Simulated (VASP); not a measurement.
# Se (P-1) in VASP: single point with PBE+U

Aim: the single point of Se with PBE+U.

Program: VASP 6.6.1. These are calculated values, not measurements. Logs are shortened: lines on timing, memory, paths and dates and some standing lists are left out, and cuts for length are marked.

### 1 The cell of the first run

The typed cell holds 2 atoms: a = 4.600 Å, b = 4.878 Å, c = 4.361 Å, α = 59.06°, β = 71.22°, γ = 59.45°.

### 2 Single point, PBE+U

INCAR

```
SYSTEM = Se
PREC     = Accurate       ! precision mode
ENCUT    = 500            ! plane-wave cutoff, eV
EDIFF    = 1E-6           ! SCF threshold, eV
ISMEAR   = -1             ! smearing method
SIGMA    = 0.08617333262145177 ! smearing width, eV
LREAL    = .False.        ! projectors in reciprocal space
LASPH    = .True.         ! aspherical terms in the spheres
NELM     = 200            ! most SCF steps
ALGO     = Normal         ! electronic algorithm
ISIF     = 2              ! what is computed and relaxed
LWAVE    = .False.        ! write WAVECAR
LCHARG   = .True.         ! write CHGCAR
LDAU     = .True.         ! DFT+U
LDAUTYPE = 2            
LDAUL    = 1              ! shell
LDAUU    = 7.3            ! U, eV
LDAUJ    = 0            
LDAUPRINT= 1            
GGA      = PE             ! functional
LELF     = .True.         ! ELF
LVHAR    = .True.       
NBANDS   = 13             ! bands
GGA_COMPAT= .False.
```

KPOINTS

```
Automatic mesh
0
Gamma
  1 1 1
  0.25 0.25 0.25
```

POSCAR

```
Se
1.0
   -0.2439469264      2.8415299530      3.6095792045
    3.4143557862     -0.1162699317      3.4819022098
    3.4131441954      2.7126413676     -0.1150583410
Se
2
Direct
    0.5000000000      0.5000000000      0.5000000000
    0.7500000000      0.7500000000      0.7500000000
```

Potentials or basis: VASP PAW PBE potentials, release 64 (Se).

The run is started by

```console
> cat potpaw_PBE.64/Se/POTCAR > POTCAR
> mpirun -np 1 vasp_std > vasp.out
```

OUTCAR:

```text
SYSTEM = Se
   PREC = Accurate
   ENCUT = 500
   EDIFF = 1E-6
   ISMEAR = -1
   LREAL = .False.
   LASPH = .True.
   NELM = 200
   ISIF = 2
   GGA = PE

 ion  position               nearest neighbor table
   1  0.500  0.500  0.500-   2 2.76
   2  0.750  0.750  0.750-   1 2.76

  LATTYP: Found a triclinic cell.
 ALAT       =     5.2214799230
 B/A-ratio  =     1.3559101570
 C/A-ratio  =     0.8764026952
 COS(alpha) =     0.0052783688
 COS(beta)  =     0.5452526553
 COS(gamma) =     0.7248730601

  Lattice vectors:

 A1 = (  -3.6570911218,   0.1288885854,   3.7246375455)
 A2 = (  -7.0714469080,   0.2451585171,   0.2427353357)
 A3 = (   0.0012115908,  -2.8289112993,   3.5969605508)

Analysis of symmetry for initial positions (statically):
=====================================================================
 Subroutine PRICEL returns:
 Original cell was already a primitive cell.

 Routine SETGRP: Setting up the symmetry group for a
 triclinic supercell.

 Subroutine GETGRP returns: Found  2 space group operations
 (whereof  1 operations were pure point group operations)
 out of a pool of  2 trial point group operations.

The static configuration has the point symmetry C_1 .
 The point group associated with its full space group is S_2 .

Analysis of symmetry for dynamics (positions and initial velocities):
=====================================================================
 Subroutine PRICEL returns:
 Original cell was already a primitive cell.

 Routine SETGRP: Setting up the symmetry group for a
 triclinic supercell.

 Subroutine GETGRP returns: Found  2 space group operations
 (whereof  1 operations were pure point group operations)
 out of a pool of  2 trial point group operations.

The dynamic configuration has the point symmetry C_1 .
 The point group associated with its full space group is S_2 .

 Subroutine INISYM returns: Found  2 space group operations
 (whereof  1 operations are pure point group operations),
 and found     1 'primitive' translations

----------------------------------------------------------------------------------------

                                     Primitive cell

  volume of cell :      72.0506
[... 62 lines left out ...]
   LASPH  =      T    aspherical Exc in radial PAW
   ENCUT  =  500.0 eV  36.75 Ry    6.06 a.u.   8.39  8.89  7.95*2*pi/ulx,y,z
   NELM   =    200;   NELMIN=  2; NELMDL= -5     # of ELM steps
   EDIFF  = 0.1E-05   stopping-criterion for ELM
   LREAL  =      F    real-space projection
   EDIFFG = 0.1E-04   stopping-criterion for IOM
   NSW    =      0    number of steps for IOM
   IBRION =     -1    ionic relax: 0-MD 1-quasi-New 2-CG
   NFREE  =      0    steps in history (QN), initial steepest desc. (CG)
   ISIF   =      2    stress and relaxation
   ISYM   =      2    0-nonsym 1-usesym 2-fastsym
   POTIM  = 0.5000    time-step for ionic-motion
   TEBEG  =    0.0;   TEEND  =   0.0 temperature during run
   PSTRESS=    0.0 pullay stress
   NELECT =      12.0000    total number of electrons
   NUPDOWN=      -1.0000    fix difference up-down
   EMIN   =  10.00;   EMAX   =-10.00  energy-range for DOS
   EFERMI =   0.00;   METHOD = LEGACY
   ISMEAR =    -1;   SIGMA  =   0.09  broadening in eV -4-tet -1-fermi 0-gaus
   EFERMI_NEDOS =   21; number of points for ismear=-14 and -15
   IALGO  =     38    algorithm
   IMIX   =      4    mixing-type and parameters
     AMIX     =   0.40;   BMIX     =  1.00
     AMIX_MAG =   1.60;   BMIX_MAG =  1.00
  volume/ion in A,a.u.               =      36.03       243.11
  Fermi-wavevector in a.u.,A,eV,Ry     =   0.900719  1.702112 11.038333  0.811295
  Thomas-Fermi vector in A             =   2.023711
   LORBIT       =      0    0 simple, 1 ext, 2 COOP (PROOUT), +10 PAW based schemes
 LDA+U is selected, type is set to LDAUTYPE =  2
   angular momentum for each species LDAUL =     1
   U (eV)           for each species LDAUU =   7.3
   J (eV)           for each species LDAUJ =   0.0
   GGA     = PE    functional components
   LHFCALC =     F    Hartree Fock is set to
   AEXX    =    0.0000 exact exchange contribution
   IVDW    =     0    specifies the selected vdW correction
   LEPSILON=     F    determine dielectric tensor
   LRPA    =     F    only Hartree local field effects (RPA)
 non-spin polarized calculation
  energy-cutoff  :      500.00
  volume of cell :       72.05
 maximum number of plane-waves:      1834
 NGX is ok and might be reduce to    36
   NGX = 17   NGY = 17   NGZ = 15

 number of electron      12.0000002 magnetization

 Free energy of the ion-electron system (eV)
  ---------------------------------------------------
  ext. energy  EPLUGINS =         0.00000000
  ---------------------------------------------------
  free energy    TOTEN  =         4.67710837 eV

  energy without entropy =        4.67921597  energy(sigma->0) =        4.67816217

 E-fermi :   1.2924     XC(G=0):  -7.5672

 val. band max:        0.6717978782   @ k =   0.2500   0.2500   0.2500
 cond. band min:       1.9132635816   @ k =   0.2500   0.2500   0.2500
 fundamental gap:      1.2414657034
 Fermi energy:         1.2924121240

 k-point     1 :       0.2500    0.2500    0.2500
  band No.  band energies     occupation
      1     -13.0163      2.00000
      2     -10.3253      2.00000
      3      -1.9336      2.00000
      4      -1.6344      2.00000
      5      -1.3681      2.00000
      6       0.6718      1.99851
      7       1.9133      0.00149
      8       2.4213      0.00000
      9       7.2326      0.00000
     10       7.7303      0.00000
     11       8.5909      0.00000
     12      11.0395      0.00000
     13      11.3802      0.00000

------------------------ aborting loop because EDIFF is reached ----------------------------------------

  FORCE on cell =-STRESS in cart. coord.  units (eV):
  Direction    XX          YY          ZZ          XY          YZ          ZX
  --------------------------------------------------------------------------------------
  -------------------------------------------------------------------------------------
  Total        1.1068807     -3.1116860      1.1005514     -5.1222111     -4.3480555      3.2359390
  in kB       24.6135070    -69.1940055     24.4727636   -113.9016914    -96.6869318     71.9569959
  external PRESSURE =      -6.7025783 kB  Pullay stress =       0.0000000 kB

 VOLUME and BASIS-vectors are now :
 -----------------------------------------------------------------------------
  energy-cutoff  :      500.00
  volume of cell :       72.05
      direct lattice vectors                 reciprocal lattice vectors
    -0.243946926  2.841529953  3.609579205    -0.130904782  0.170395202  0.134055269
     3.414355786 -0.116269932  3.481902210     0.140435042 -0.170601470  0.143791798
     3.413144195  2.712641368 -0.115058341     0.143143961  0.182840649 -0.134261537

 POSITION                                       TOTAL-FORCE (eV/Angst)
 -----------------------------------------------------------------------------------
      3.29178      2.71895      3.48821        -0.395740     -1.688003      1.029758
      4.93766      4.07843      5.23232         0.395740      1.688003     -1.029758
 -----------------------------------------------------------------------------------
    total drift:                                0.000000      0.000000      0.000000

  FREE ENERGIE OF THE ION-ELECTRON SYSTEM (eV)
  ---------------------------------------------------
  free  energy   TOTEN  =         4.6771083676 eV

  energy  without entropy=        4.6792159678  energy(sigma->0) =        4.67816217
```

OSZICAR:

```text
N       E                     dE             d eps       ncg     rms          rms(c)
DAV:   1     0.577115727870E+02    0.57712E+02   -0.51390E+03    26   0.729E+02
DAV:   2     0.786842352166E+01   -0.49843E+02   -0.48129E+02    31   0.117E+02
DAV:   3     0.501355122422E+01   -0.28549E+01   -0.28456E+01    31   0.317E+01
DAV:   4     0.499287441021E+01   -0.20677E-01   -0.20675E-01    36   0.334E+00
DAV:   5     0.499272480646E+01   -0.14960E-03   -0.14960E-03    36   0.286E-01    0.349E+00
DAV:   6     0.485911916054E+01   -0.13361E+00   -0.14017E-01    36   0.245E+00    0.218E+00
DAV:   7     0.470208521067E+01   -0.15703E+00   -0.43608E-01    26   0.438E+00    0.458E-01
DAV:   8     0.468602131420E+01   -0.16064E-01   -0.46767E-02    36   0.124E+00    0.270E-01
DAV:   9     0.467827999388E+01   -0.77413E-02   -0.34428E-02    26   0.113E+00    0.111E-01
DAV:  10     0.467746952729E+01   -0.81047E-03   -0.29960E-03    36   0.285E-01    0.604E-02
DAV:  11     0.467715408853E+01   -0.31544E-03   -0.12335E-03    36   0.186E-01    0.293E-02
DAV:  12     0.467711788642E+01   -0.36202E-04   -0.37765E-04    31   0.102E-01    0.101E-02
DAV:  13     0.467710973032E+01   -0.81561E-05   -0.41420E-05    36   0.438E-02    0.563E-03
DAV:  14     0.467710862570E+01   -0.11046E-05   -0.47737E-06    26   0.141E-02    0.322E-03
DAV:  15     0.467710836762E+01   -0.25809E-06   -0.19889E-06    13   0.805E-03
   1 F= 0.46771084E+01 E0= 0.46781622E+01  d E =-.210760E-02
```

Run time: 8.8 s. Hardware: 1 thread of AMD EPYC 7R43 (Zen 3), shared host; peak memory 0.14 GiB.

What came out:

```
Free energy   : 4.6771 eV
Pressure      : -0.7 GPa
Largest force : 2.017 eV/Å
```

Forces in eV/Å, atoms in the order of the input:
```
Se  -0.396 -1.688  1.030
Se   0.396  1.688 -1.030
```

Levels at points of the mesh, in eV from the Fermi level:
| k point | band 2 | band 3 | band 4 | band 5 | band 6 | band 7 | band 8 | band 9 | band 10 | band 11 |
| --- | --- | --- | --- | --- | --- | --- | --- | --- | --- | --- |
| (0.25, 0.25, 0.25) | -11.62 | -3.23 | -2.93 | -2.66 | -0.62 | 0.62 | 1.13 | 5.94 | 6.44 | 7.30 |

Caveat: the k points lie up to 1.69 Å⁻¹ apart; forces of over 1 eV/Å act on the atoms, so gaps and moduli don't describe the material at rest.
